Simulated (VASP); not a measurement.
# NbAs2: structure and properties in VASP, part 2 of 2

What structure and properties does r2SCAN + rVV10 give NbAs2, and how near are they to the measured ones? The start is a cell from a database of measured crystal structures.

VASP 6.6.1, plane waves and PAW; the level of theory is named at each step.

So far. Step 5 (Total and projected DOS (r2SCAN + rVV10)): The finer mesh and the other smearing move the Fermi level by -0.03 eV from the 6×6×3 run, a small shift, which tests the Fermi level alone. Of the states within 0.3 eV of the Fermi level, the largest shares in the PAW spheres are Nb d 44 % and As p 21 %. The rest lies in smaller channels or between the spheres. Step 6 (Vibrations at Γ (r2SCAN + rVV10)): The three acoustic modes lie within 0.1 cm⁻¹ of zero, and all others are real.

The database entry behind the starting cell differs from later determinations by our own check (b about 0.4 % long), so it need not match the best structure at ambient conditions.

### 7. Band structure (r2SCAN + rVV10 + SOC)

This step: r2SCAN with rVV10, spin-orbit coupling; plane waves and PAW (Nb_sv, As) (VASP 6.6.1).

Levels along the symmetry lines show where the bands peak and cross; KPOINTS_OPT computes them in the converged potential. Spin-orbit coupling needs spinors and the noncollinear program, where each band holds one electron.

INCAR

```
SYSTEM = NbAs2
PREC = Accurate
ENCUT = 400
EDIFF = 1E-06
NELM = 100
ISMEAR = 0
SIGMA = 0.05
LREAL = .FALSE.
ALGO = Normal
METAGGA = R2SCAN
LUSE_VDW = .TRUE.
IVDW_NL = 2
BPARAM = 11.95
CPARAM = 0.0093
LASPH = .TRUE.
LNONCOLLINEAR = .TRUE.
MAGMOM = 0 0 0 0 0 0 0 0 0 0 0 0 0 0 0 0 0 0
NBANDS = 58
GGA_COMPAT = .FALSE.
LSORBIT = .TRUE.
LMAXMIX = 4
LORBIT = 11
LWAVE = .FALSE.
LCHARG = .FALSE.
KPAR = 4
```

POSCAR

```
NbAs2
1.0
    4.6809523374     -1.7011374916     -0.0061654394
    4.6809523374      1.7011374916     -0.0061654394
   -3.8373693139      0.0000000000      6.8079391308
Nb As
2 4
Direct
    0.1575027199      0.1575027199      0.1965739402
    0.8424972801      0.8424972801      0.8034260598
    0.4053917788      0.4053917788      0.1061321496
    0.5946082212      0.5946082212      0.8938678504
    0.8596096323      0.8596096323      0.4715969681
    0.1403903677      0.1403903677      0.5284030319
```

KPOINTS

```
Automatic mesh
0
Gamma
5 5 3
0 0 0
```

KPOINTS_OPT

```
Line mode
16
Line-mode
Reciprocal
  0.00000000   0.00000000   0.50000000 X
  0.00000000   0.00000000   0.00000000 GAMMA

  0.00000000   0.00000000   0.00000000 GAMMA
  0.50000000   0.50000000  -0.50000000 Y

  0.50000000   0.50000000   0.00000000 L
  0.00000000   0.00000000   0.00000000 GAMMA

  0.00000000   0.00000000   0.00000000 GAMMA
 -0.50000000   0.00000000   0.00000000 Z

 -0.50000000   0.00000000   0.50000000 N
  0.00000000   0.00000000   0.00000000 GAMMA

  0.00000000   0.00000000   0.00000000 GAMMA
  0.00000000   0.50000000  -0.50000000 M

  0.00000000   0.50000000   0.00000000 R
  0.00000000   0.00000000   0.00000000 GAMMA
```

The projector-augmented-wave data sets are Nb_sv and As (PBE family, release 64).

Launch:

```
$ mpirun -np 4 vasp_ncl
```

Run time: 19 min. Hardware: 4 MPI ranks of Intel Xeon Platinum 8488C (Sapphire Rapids), shared host; peak memory 3.6 GiB; 75 min of CPU time.

Numbers from this step:

| Item | Value |
| --- | --- |
| bands | 58 |
| irreducible k-points | 24 |
| free energy (TOTEN) | -111.6644 eV |
| Fermi energy | 8.138 eV |
| pressure | -0.05468 GPa |

On-site spin-orbit energy by atom:

```csv
atom,on-site spin-orbit energy (eV)
Nb1,-0.166
Nb2,-0.166
As3,-0.025
As4,-0.025
As5,-0.025
As6,-0.025
```

The electronic bands at the labelled points (eV, zero at the Fermi level; # counts the bands kept):

```csv
point,#21,#22,#23,#24,#25,#26,#27,#28
X,-0.64,-0.64,-0.26,-0.26,-0.03,-0.03,2.08,2.08
0.53 of the way,-0.93,-0.93,-0.69,-0.69,0.93,0.93,1.57,1.57
Γ,-0.98,-0.98,-0.31,-0.31,0.83,0.83,1.35,1.35
0.53 of the way,-0.73,-0.73,-0.67,-0.67,0.86,0.86,1.50,1.50
Y,-0.73,-0.73,0.03,0.03,0.55,0.55,1.27,1.27
jump to L,-0.29,-0.29,-0.11,-0.11,0.47,0.47,0.79,0.79
0.53 of the way,-1.10,-1.10,-0.63,-0.63,1.03,1.03,1.67,1.67
Γ,-0.98,-0.98,-0.31,-0.31,0.83,0.83,1.35,1.35
0.53 of the way,-1.67,-1.67,-0.91,-0.91,1.02,1.02,1.45,1.45
Z,-1.56,-1.56,-1.08,-1.08,1.59,1.59,2.17,2.17
jump to N,-1.59,-1.59,-0.80,-0.80,0.63,0.63,1.37,1.37
0.53 of the way,-1.39,-1.39,-1.03,-1.03,0.94,0.94,1.21,1.21
Γ,-0.98,-0.98,-0.31,-0.31,0.83,0.83,1.35,1.35
0.53 of the way,-1.48,-1.48,-1.12,-1.12,0.90,0.90,1.23,1.23
M,-1.59,-1.59,-0.80,-0.80,0.63,0.63,1.37,1.37
jump to R,-1.56,-1.56,-1.08,-1.08,1.59,1.59,2.17,2.17
0.53 of the way,-1.59,-1.59,-0.77,-0.77,0.95,0.95,1.37,1.37
Γ,-0.98,-0.98,-0.31,-0.31,0.83,0.83,1.35,1.35
```

Of the projections kept (Nb, As), the largest for each band there; the rest of the weight can lie on other orbitals:

```csv
point,#21,#22,#23,#24,#25,#26,#27,#28
X,As 0.67,As 0.67,Nb 0.51,Nb 0.51,Nb 0.62,Nb 0.62,Nb 0.67,Nb 0.67
Γ,Nb 0.52,Nb 0.52,As 0.63,As 0.63,Nb 0.90,Nb 0.90,Nb 0.72,Nb 0.72
Y,Nb 0.55,Nb 0.55,Nb 0.71,Nb 0.71,Nb 0.82,Nb 0.82,As 0.57,As 0.57
L,Nb 0.68,Nb 0.68,Nb 0.65,Nb 0.65,Nb 0.78,Nb 0.78,Nb 0.95,Nb 0.95
Γ,Nb 0.52,Nb 0.52,As 0.63,As 0.63,Nb 0.90,Nb 0.90,Nb 0.72,Nb 0.72
Z,Nb 0.63,Nb 0.63,As 0.51,As 0.51,Nb 0.73,Nb 0.73,As 0.68,As 0.68
```

There is no gap at this level; the bands overlap by 0.06 eV.

### 8. What came out

* relaxed volume: 18.06 Å³/atom
* relaxed conventional cell a, b, c: 9.362, 3.402, 7.815 Å; angles 90.0, 119.5, 90.0°
* space group after relaxing, within 0.02 Å: C2/m (No. 12)
* band gap: none; bands overlap by 0.06 eV
* DOS at the Fermi level: 0.0108 states/eV/cell
* highest zone-centre mode: 294 cm⁻¹
* band gap (r2SCAN + rVV10 + SOC): none; bands overlap by 0.06 eV

In words: With r2SCAN + rVV10, NbAs2 relaxes to 18.06 Å³/atom in space group C2/m (held by the symmetry of the run) and has bands that overlap by only 0.06 eV (a semimetal, or a small gap that this level closes). Against the listed cell the volume lies +0.3 % (a -0.1 %, b +0.2 %, c +0.2 %). Bands along the symmetry lines (r2SCAN + rVV10): Of the bands kept, 1 crosses the Fermi level on this path. Vibrations at Γ (r2SCAN + rVV10): The highest mode in this list at Γ, 294.3 cm⁻¹, has its largest share on Nb (56 % of the kinetic energy). Band structure (r2SCAN + rVV10 + SOC): Of the bands kept, 4 cross the Fermi level on this path (spinor bands, one electron each). Modes at Γ alone can't show that the crystal is stable at other wave vectors. No search among competing phases was made, and a listed structure need not be the one stable at ambient conditions. All values are for a static lattice at zero temperature.

Calculation against experiment:

| quantity | measured | r2SCAN with rVV10 |
| --- | --- | --- |
| lattice constant a (Å) | 9.3556 | 9.362 (+0.1 %) |
| lattice constant c (Å) | 7.7967 | 7.815 (+0.2 %) |

Measured values from arxiv:1603.04056 (2016).

How well it matches: The lattice constant a is off by +0.1 %: good agreement. The lattice constant c is off by +0.2 %: good agreement. The grades are ours: good and fair within 0.7 and 1.5 % for the lattice constant a and 0.8 and 2 % for the lattice constant c. Zero-point motion and thermal expansion are not in the computed lattice constants.

[Lines on the potential files, build, host, timing and source positions are cut from VASP's logs without a mark.]

[Logs are printed without paths, hosts, clocks, repeated set-up lines and the standing remarks that a program may print on its own settings, such as how far it seeks lower states.]

[Hosts, paths, dates, database ids (printed as entryN), source tags and the programs' standing remarks are cut or masked in the printed files.]

[A measured line is paired with the nearest computed mode of its activity, which favours agreement.]

[In band tables of VASP the shares of atoms and orbitals are scaled to a sum of 1 inside the atoms' spheres.]
